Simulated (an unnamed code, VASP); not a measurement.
# BaO: VASP beside the unnamed code, part 2 of 2

Wanted: the spread between two codes on one cell, functional and k mesh.  The cell comes out of the VASP series on this material, whose earlier steps may have relaxed, scaled or displaced it; both programs get it as it stands.

VASP 6.6.1 and the unnamed code.

So far. Step 4 (Comparison): A further unnamed-code single point at VASP's end cell gives -1.44 GPa where VASP has 0.02 GPa.

**5. VASP: relaxation of cell and atoms, PBEsol with D3(BJ)**

Level of this step: PBEsol with D3(BJ); plane waves and PAW (Ba_sv, O) (VASP).

The relaxed volume is the usual yardstick between codes: its relative difference is about their pressure difference at one cell divided by the bulk modulus. The cell compared in this pair holds 41.27 Å³, against 44.24 Å³ for the pair before.

Contents of INCAR:

```
SYSTEM = BaO
PREC = Accurate
ENCUT = 520
EDIFF = 1E-06
NELM = 100
ISMEAR = 0
SIGMA = 0.03
LREAL = .FALSE.
ALGO = Normal
GGA = PS
IVDW = 12
NBANDS = 14
LORBIT = 11
LWAVE = .FALSE.
LCHARG = .FALSE.
KPAR = 4
IBRION = 2
NSW = 50
ISIF = 3
EDIFFG = -0.006
```

Contents of POSCAR:

```
BaO
1.0
    0.0000000000      2.7427400641      2.7427400641
    2.7427400641      0.0000000000      2.7427400641
    2.7427400641      2.7427400641      0.0000000000
Ba O
1 1
Direct
    0.0000000000      0.0000000000      0.0000000000
    0.5000000000      0.5000000000      0.5000000000
```

Contents of KPOINTS:

```
Automatic mesh
0
Gamma
6 6 6
0 0 0
```

The projector-augmented-wave data sets are Ba_sv and O (PBE family, release 64).

Run with:

```console
$ mpirun -np 4 vasp_std
```

Numbers of over 12 decimals in the logs are rounded to 6 here.

Log:

```text
[banner, memory and clock lines left out]
running    4 mpi-ranks, on    1 nodes
[...]
|                                                                             |
|               ----> ADVICE to this user running VASP <----                  |
|                                                                             |
|     You enforced a specific xc type in the INCAR file but a different       |
|     [... a line on the potential file left out ...]
|     I HOPE YOU KNOW WHAT YOU ARE DOING!                                     |
|                                                                             |

 LDA part: xc-table for (Slater+PW92), standard interpolation
 POSCAR, INCAR and KPOINTS ok, starting setup
[...]
entering main loop
       N       E                     dE             d eps       ncg     rms          rms(c)
DAV:   1     0.826194268295E+02    0.82619E+02   -0.79165E+03   456   0.106E+03
DAV:   2    -0.110919901678E+02   -0.93711E+02   -0.83030E+02   630   0.212E+02
DAV:   3    -0.147212000555E+02   -0.36292E+01   -0.36063E+01   600   0.425E+01
DAV:   4    -0.147664713371E+02   -0.45271E-01   -0.45267E-01   476   0.477E+00
[...]
DAV:  11    -0.123919099365E+02    0.35738E-04   -0.13496E-04   526   0.114E-01    0.224E-02
DAV:  12    -0.123919113579E+02   -0.14214E-05   -0.11697E-05   472   0.306E-02    0.378E-03
DAV:  13    -0.123919110611E+02    0.29674E-06   -0.50210E-07   404   0.647E-03
   1 F= -.12923217E+02 E0= -.12923217E+02  d E =-.129232E+02
[...]
reached required accuracy - stopping structural energy minimisation
```

OUTCAR, selected parts (step 5):

```text
 Edisp (eV)   -0.53131

  Total       0.00103     0.00103     0.00103     0.00000     0.00000     0.00000
  in kB       0.04002     0.04002     0.04002     0.00000     0.00000     0.00000
  external pressure =        0.04 kB  Pullay stress =        0.00 kB

 POSITION                                       TOTAL-FORCE (eV/Angst)
 -----------------------------------------------------------------------------------
      0.00000      0.00000      0.00000         0.000000     -0.000000      0.000000
      2.74274      2.74274      2.74274        -0.000000      0.000000     -0.000000
 -----------------------------------------------------------------------------------
    total drift:                                0.000000      0.000000      0.000000

  FREE ENERGIE OF THE ION-ELECTRON SYSTEM (eV)
  ---------------------------------------------------
  free  energy   TOTEN  =       -12.9232165546 eV

  energy  without entropy=      -12.9232165546  energy(sigma->0) =      -12.92321655

[... 2 parts as in an earlier step ...]

[... 2 further parts left out ...]
[key lines of the parts left out:]
E-fermi :   2.0914
```

**6. The unnamed code: relaxation of cell and atoms, PBEsol with D3(BJ)**

The same cell, functional, mesh and smearing now go to the unnamed code, which takes its cutoff from its data sets.

The cell comes out of the VASP series on this material, whose earlier steps may have relaxed, scaled or displaced it; both programs get it as it stands.

Contents of input.yaml:

```yaml
crystal:
  lattice:
    - [0.0, 2.7427400641, 2.7427400641]
    - [2.7427400641, 0.0, 2.7427400641]
    - [2.7427400641, 2.7427400641, 0.0]
  atoms:
    - { symbol: Ba, position: [0.0, 0.0, 0.0] }
    - { symbol: O, position: [0.5, 0.5, 0.5] }
hamiltonian:
  xc: pbesol
  pseudopotentials: { kind: paw }
  dispersion: d3bj
kpoints:
  mp_grid: { grid: [6, 6, 6] }
scf:
  occupations: { method: gaussian, width: 0.03 }
relax:
  f_tol: 0.01
  max_steps: 60
  cell: { stress_tol: 0.05 }
output:
  forces: true
  stress: true
```

Run with:

```console
$ dft run input.yaml --threads 4 --pin off --max-ram 9216MiB --backend cpu --events-out ev --progress --plain --runs-dir out
```

Log:

```text
[...]
Crystal: 2 atoms, lattice volume = 41.265 Å³
Basis set: ecut = 420 eV, 869 PW (Γ), exchange–correlation on 54×54×54 points (8 copies of the dense FFT grid, shifted against one another)
Bands: 12, of which v1, the nominal top of the filled ones, is band 8 counted from 1 (7 counted from 0)
Symmetry: 48 space group operations
[...]
k-points: 16 of 216
[...]
-0.000000      -0.003885      -0.000000
       -0.000000      -0.000000      -0.003885
  P = ⅓ Tr σ = -0.0039 GPa (-0.039 kbar)
--- Relaxed structure (5 steps of the walk, 4 accepted, 2 SCFs on fresh bases) ---
[...]
cell:  # Å, volume = 40.2600 Å³
    - [0, 2.720286, 2.720286]
    - [2.720286, 0, 2.720286]
    - [2.720286, 2.720286, 0]
  atoms:
    - { symbol: Ba, position: [0, 0, 0] }
    - { symbol: O, position: [0.500000, 0.500000, 0.500000] }
[key lines of the parts left out:]
SCF converged after 6 iterations
Free energy (F): -6426.626293 eV
Fermi energy:    10.048373 eV
```

It took 2 s on 4 threads of Arm Neoverse V1, shared host; peak memory 0.3 GiB; 5.8 s of CPU time.

**7. Side by side**

What differs besides the data sets and the points named for the pairs above, as far as they apply: the unnamed code makes its cores anew for this functional, VASP keeps those of its PBE data sets. Total energies have different zeros and are not compared.

Compared:

| quantity | unnamed code | VASP | difference |
| --- | --- | --- | --- |
| volume (Å³) | 40.26 | 41.27 | -2.44 % |
| edge a after relaxation, in the typed setting (Å) | 3.847 | 3.879 | -0.82 % |

The walks stopped with 0.00 GPa left in the unnamed code and 0.00 GPa in VASP; each walk ends within a tolerance, so the volume difference is uncertain by about these residues over the bulk modulus, most in soft cells.

A further unnamed-code single point at VASP's end cell gives -1.95 GPa where VASP has 0.00 GPa.

**8. What came out**

```
difference in volume (relaxation of cell and atoms, PBE)                : -2.2 %
difference in volume (relaxation of cell and atoms, PBEsol with D3(BJ)) : -2.4 %
```

What this shows: The difference in volume is -2.4 % (relaxation of cell and atoms, PBEsol with D3(BJ)), beyond the 1.2 % picked in this series as the mark of a large difference, as far as the stopping tolerances let one tell. A pressure difference of -1.45 GPa at VASP's end cell goes with -2.2 % of volume. A pressure difference of -1.95 GPa at VASP's end cell goes with -2.4 % of volume. How closely two codes agree says nothing of how well the functional describes the real material.

[Lines on the potential files, build, host, timing and source positions are cut from VASP's logs without a mark.]

[Logs are printed without paths, hosts, clocks, repeated set-up lines and the standing remarks that a program may print on its own settings, such as how far it seeks lower states.]

[Hosts, paths, dates, database ids (printed as entryN), source tags and the programs' standing remarks are cut or masked in the printed files.]
